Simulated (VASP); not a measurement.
# MgS (P6_3mc) in VASP: further runs, part 2 of 2

VASP 6.6.1. Earlier steps stand in the parts before.

### Step 3. Single point, r2SCAN

POSCAR reads:

```
MgS
1.0
    3.9849427083      0.0000000000      0.0000000000
   -1.9924713542      3.4510616180      0.0000000000
    0.0000000000      0.0000000000      6.3593168071
Mg S
2 2
Direct
    0.6666666667      0.3333333333      0.4965777200
    0.3333333333      0.6666666667      0.9965777200
    0.3333333333      0.6666666667      0.3784212800
    0.6666666667      0.3333333333      0.8784212800
```

INCAR.step1 reads:

```
ALGO = Normal
EDIFF = 1E-4
ENCUT = 520
GGA = PE
ISMEAR = 0
LASPH = True
LCHARG = False
LREAL = False
LWAVE = True
NBANDS = 16
NELM = 80
PREC = Accurate
SIGMA = 0.01
```

INCAR.step2 reads:

```
ALGO = Normal
EDIFF = 1E-6
ENCUT = 520
ISIF = 2
ISMEAR = 0
ISTART = 1
LASPH = True
LCHARG = True
LELF = True
LMIXTAU = True
LREAL = False
LVHAR = True
LWAVE = False
METAGGA = R2SCAN
NBANDS = 16
NELM = 80
PREC = Accurate
SIGMA = 0.01
```

KPOINTS reads:

```
k-points
0
Gamma
  6 6 4
```

Potentials or basis: VASP PAW PBE potentials, release 64 (Mg, S).

On the command line:

```console
$ cat potpaw_PBE.64/Mg/POTCAR potpaw_PBE.64/S/POTCAR > POTCAR
$ cp INCAR.step1 INCAR
$ mpirun -np 1 vasp_std > vasp.out
$ cp INCAR.step2 INCAR
$ mpirun -np 1 vasp_std > vasp.out
```

Wall time 67 s (1 thread of Intel Xeon 6975P-C (Granite Rapids), shared host); peak memory 0.21 GiB.

The run converged. Its results:

```
Free energy            : -30.9177 eV
Pressure               : 2.1 GPa
Band gap on the k mesh : 4.31 eV, direct
```

Forces on the atoms (eV/Å):
```
Mg   0.000  0.000  0.002
Mg   0.000  0.000  0.002
S    0.000  0.000 -0.002
S    0.000  0.000 -0.002
```

Levels at points of the mesh, in eV from the valence-band top:
| k point | band 6 | band 7 | band 8 | band 9 | band 10 | band 11 |
| --- | --- | --- | --- | --- | --- | --- |
| (0.00, 0.00, 0.00) | -0.15 | -0.15 | 0.00 | 4.31 | 5.49 | 8.17 |
| (0.50, 0.00, 0.00) | -1.30 | -0.98 | -0.48 | 5.28 | 5.71 | 6.58 |
| (0.00, 0.00, 0.50) | -0.38 | -0.38 | -0.38 | 5.76 | 5.76 | 8.30 |
| (0.50, 0.00, 0.50) | -0.93 | -0.84 | -0.84 | 5.21 | 5.21 | 6.98 |

Caveat: the PAW data sets were made with another functional, which shifts forces and pressure a little.

### Step 4. Single point, LDA (strain xx of -0.005, ions relaxed)

INCAR reads:

```
PREC = Accurate ; ENCUT = 520
EDIFF = 1E-7 ; ISMEAR = 0
SIGMA = 0.01 ; LREAL = False
LASPH = True ; NELM = 60
ALGO = Normal ; ISIF = 2
LWAVE = False ; LCHARG = False
NBANDS = 16
```

KPOINTS reads:

```
regular mesh
0
Gamma
  6 6 4
```

POSCAR reads:

```
MgS
1.0
    3.9650179947      0.0000000000      0.0000000000
   -1.9825089974      3.4510616180      0.0000000000
    0.0000000000      0.0000000000      6.3593168071
Mg S
2 2
Direct
    0.6666164604      0.3332329208      0.4968543421
    0.3333835396      0.6667670792      0.9968543421
    0.3340127928      0.6680255856      0.3781446579
    0.6659872072      0.3319744144      0.8781446579
```

Potentials or basis: VASP PAW LDA potentials, release 64 (Mg, S).

On the command line:

```console
$ cat potpaw_LDA.64/Mg/POTCAR potpaw_LDA.64/S/POTCAR > POTCAR
$ mpirun -np 1 vasp_std > vasp.out
```

OUTCAR:

```text
PREC = Accurate
   ENCUT = 520
   EDIFF = 1E-7
   ISMEAR = 0
   LREAL = False
   LASPH = True
   NELM = 60
   ISIF = 2

 ion  position               nearest neighbor table
   1  0.667  0.333  0.497-   3 2.42   3 2.42   3 2.42   4 2.42
   2  0.333  0.667  0.997-   4 2.42   4 2.42   4 2.42   3 2.42
   3  0.334  0.668  0.378-   1 2.42   1 2.42   1 2.42   2 2.42
   4  0.666  0.332  0.878-   2 2.42   2 2.42   2 2.42   1 2.42

  LATTYP: Found a base centered orthorhombic cell.
[... 660 lines left out ...]
  Direction    XX          YY          ZZ          XY          YZ          ZX
  --------------------------------------------------------------------------------------
  -------------------------------------------------------------------------------------
  Total        0.0697309     -0.0274908     -0.0340705      0.0000000      0.0000000      0.0000000
  in kB        1.2838892     -0.5061626     -0.6273087      0.0000000      0.0000000      0.0000000
  external PRESSURE =       0.0501393 kB  Pullay stress =       0.0000000 kB

 VOLUME and BASIS-vectors are now :
 -----------------------------------------------------------------------------
  energy-cutoff  :      520.00
  volume of cell :       87.02
      direct lattice vectors                 reciprocal lattice vectors
     3.965017995  0.000000000  0.000000000     0.252205665  0.144882954  0.000000000
    -1.982508997  3.451061618  0.000000000     0.000000000  0.289765907  0.000000000
     0.000000000  0.000000000  6.359316807     0.000000000  0.000000000  0.157249596

 POSITION                                       TOTAL-FORCE (eV/Angst)
 -----------------------------------------------------------------------------------
      1.98251      1.15001      3.15965        -0.000000      0.000172      0.002296
     -0.00000      2.30105      6.33931         0.000000     -0.000172      0.002296
     -0.00000      2.30540      2.40474        -0.000000      0.000284     -0.002296
      1.98251      1.14566      5.58440         0.000000     -0.000284     -0.002296
 -----------------------------------------------------------------------------------
    total drift:                                0.000000      0.000000      0.000422

  FREE ENERGIE OF THE ION-ELECTRON SYSTEM (eV)
  ---------------------------------------------------
  free  energy   TOTEN  =       -18.8226047534 eV

  energy  without entropy=      -18.8226047534  energy(sigma->0) =      -18.82260475
```

stdout:

```text
POSCAR found type information on POSCAR MgS
 POSCAR found :  2 types and       4 ions
 scaLAPACK will be used
 LDA part: xc-table for (Slater(with rela. corr.)+CA(PZ))
 , standard interpolation
 POSCAR, INCAR and KPOINTS ok, starting setup
 FFT: planning ... GRIDC
 FFT: planning ... GRID_SOFT
 FFT: planning ... GRID
 WAVECAR not read
 entering main loop
```

It took 27 s on 1 thread of Intel Xeon 6975P-C (Granite Rapids), shared host; peak memory 0.18 GiB.

What came out:

* Free energy: -18.8226 eV
* Pressure: 0.0 GPa
* Band gap on the k mesh: 3.39 eV, direct

Forces in eV/Å, atoms in the order of the input:
```
Mg   0.000  0.000  0.002
Mg   0.000  0.000  0.002
S    0.000  0.000 -0.002
S    0.000  0.000 -0.002
```

### Step 5. Relaxation of the atoms, LDA (strain hydro of -0.005, ions relaxed)

INCAR reads:

```
SYSTEM = MgS
ALGO = Normal
EDIFF = 1E-6
EDIFFG = -0.002
ENCUT = 520
IBRION = 2
ISIF = 2
ISMEAR = 0
LASPH = .True.
LCHARG = .False.
LREAL = .False.
LWAVE = .False.
NELM = 60
NSW = 50
PREC = Accurate
SIGMA = 0.01
```

KPOINTS reads:

```
k-points
0
Gamma
  6 6 4
  0 0 0
```

POSCAR reads:

```
MgS
1.0
    3.9650179947      0.0000000000      0.0000000000
   -1.9825089974      3.4338063099      0.0000000000
    0.0000000000      0.0000000000      6.3275202231
Mg S
2 2
Direct
    0.6666666667      0.3333333333      0.4965777200
    0.3333333333      0.6666666667      0.9965777200
    0.3333333333      0.6666666667      0.3784212800
    0.6666666667      0.3333333333      0.8784212800
```

On the command line:

```console
$ cat potpaw_LDA.64/Mg/POTCAR potpaw_LDA.64/S/POTCAR > POTCAR
$ mpirun -np 1 vasp_std > vasp.out
```

It took 13 s on 1 thread of Intel Xeon 6975P-C (Granite Rapids), shared host; peak memory 0.17 GiB.

The run converged. Its results:

```yaml
Free_energy: -18.8209 eV
Pressure_after_relaxing: 0.6 GPa
Band_gap_on_the_k_mesh: 3.43 eV, direct
```

Final structure:
```yaml
crystal:
  lattice:
    - [3.96502, 0.00000, 0.00000]
    - [-1.98251, 3.43381, 0.00000]
    - [0.00000, 0.00000, 6.32752]
  atoms:
    - { symbol: Mg, position: [0.66667, 0.33333, 0.49658] }
    - { symbol: Mg, position: [0.33333, 0.66667, 0.99658] }
    - { symbol: S, position: [0.33333, 0.66667, 0.37842] }
    - { symbol: S, position: [0.66667, 0.33333, 0.87842] }
```

Levels at points of the mesh, in eV from the valence-band top:
```tsv
k point	band 4	band 5	band 6	band 7	band 8	band 9	band 10	band 11	band 12
(0.00, 0.00, 0.00)	-0.60	-0.60	-0.15	-0.15	0.00	3.43	4.62	7.40	7.40
(0.50, 0.00, 0.00)	-2.61	-2.04	-1.33	-1.03	-0.48	4.52	5.03	5.76	7.38
(0.00, 0.00, 0.50)	-2.06	-0.38	-0.38	-0.38	-0.38	4.91	4.91	7.55	7.55
(0.50, 0.00, 0.50)	-3.35	-0.95	-0.95	-0.87	-0.87	4.46	4.46	6.18	6.18
```

Caveat: the relaxation stopped at its first step, so nothing moved.

### Step 6. Relaxation of the atoms, LDA (strain xx of -0.005, ions relaxed)

INCAR reads:

```
SYSTEM = MgS
PREC = Accurate
ENCUT = 520
EDIFF = 1E-6
ISMEAR = 0
SIGMA = 0.01
LREAL = .False.
LASPH = .True.
NELM = 80
ALGO = Normal
ISIF = 2
LWAVE = .False.
LCHARG = .False.
IBRION = 2
NSW = 50
EDIFFG = -0.002
```

KPOINTS reads:

```
regular mesh
0
Gamma
  6 6 4
  0 0 0
```

Edit POSCAR of step 5 so:

```diff
@@ -3,4 +3,4 @@
     3.9650179947      0.0000000000      0.0000000000
-   -1.9825089974      3.4338063099      0.0000000000
-    0.0000000000      0.0000000000      6.3275202231
+   -1.9825089974      3.4510616180      0.0000000000
+    0.0000000000      0.0000000000      6.3593168071
 Mg S
```

Potentials or basis: VASP PAW LDA potentials, release 64 (Mg, S).

On the command line:

```console
$ cat potpaw_LDA.64/Mg/POTCAR potpaw_LDA.64/S/POTCAR > POTCAR
$ mpirun -np 1 vasp_std > vasp.out
```

Run time: 36 s. Hardware: 1 thread of Intel Xeon 6975P-C (Granite Rapids), shared host; peak memory 0.18 GiB.

Results (log left out):

- Free energy: -18.8226 eV
- Energy gained by relaxing: 0.1 meV/atom
- Ionic steps: 5
- Pressure after relaxing: 0.0 GPa
- Band gap on the k mesh: 3.39 eV, direct

Stress tensor (GPa, compression positive):
```
 0.13  0.00  0.00
 0.00 -0.06  0.00
 0.00  0.00 -0.06
```

The path:
| step | energy change (eV) | largest force (eV/Å) | pressure (GPa) |
| --- | --- | --- | --- |
| 1 | 0.0000 | 0.0406 | 0.01 |
| 2 | -0.0002 | 0.0177 | 0.01 |
| 3 | -0.0003 | 0.0031 | 0.01 |
| 4 | -0.0002 | 0.0028 | 0.01 |
| 5 | -0.0003 | 0.0019 | 0.01 |

Final structure:
```
Mg S
1.0
     3.96502    0.00000    0.00000
    -1.98251    3.45106    0.00000
     0.00000    0.00000    6.35932
Mg S
2 2
Direct
  0.66634 0.33268 0.49687
  0.33366 0.66732 0.99687
  0.33374 0.66748 0.37813
  0.66626 0.33252 0.87813
```

Levels at points of the mesh, in eV from the valence-band top:
```
           k point  band 6  band 7  band 8  band 9  band 10  band 11
(0.00, 0.00, 0.00)   -0.14   -0.12    0.00    3.39     4.61     7.38
(0.50, 0.00, 0.00)   -1.30   -1.00   -0.48    4.53     5.02     5.72
(0.00, 0.50, 0.00)   -1.27   -1.01   -0.45    4.56     5.04     5.75
(0.00, 0.00, 0.50)   -0.37   -0.34   -0.34    4.88     4.88     7.53
(0.50, 0.00, 0.50)   -0.93   -0.86   -0.86    4.46     4.46     6.17
(0.00, 0.50, 0.50)   -0.90   -0.86   -0.86    4.47     4.47     6.18
```

### Step 7. The runs side by side

| task | level | potentials or basis | cell | gap on the mesh (eV) | pressure (GPa) |
| --- | --- | --- | --- | --- | --- |
| single point | LDA | VASP PAW LDA potentials, release 64 (Mg, S) | strain hydro of -0.005, ions relaxed | 3.43 | 0.6 |
| single point | r2SCAN | VASP PAW PBE potentials, release 64 (Mg, S) | as given | 4.31 | 2.1 |
| single point | LDA | VASP PAW LDA potentials, release 64 (Mg, S) | strain xx of -0.005, ions relaxed | 3.39 | 0.0 |
| relaxation of the atoms | LDA | VASP PAW LDA potentials, release 64 (Mg, S) | atoms relaxed from: strain hydro of -0.005, ions relaxed | 3.43 | 0.6 |
| relaxation of the atoms | LDA | VASP PAW LDA potentials, release 64 (Mg, S) | atoms relaxed from: strain xx of -0.005, ions relaxed | 3.39 | 0.0 |

Alike in all rows: no spin polarisation; k mesh 6 × 6 × 4; cutoff (eV) 520; smearing gaussian 0.01 eV.

Caveats: the PAW data sets were made with another functional, which shifts forces and pressure a little (some runs); the relaxation stopped at its first step, so nothing moved (some runs).

Absolute energies hang on the potentials; compare differences alone.
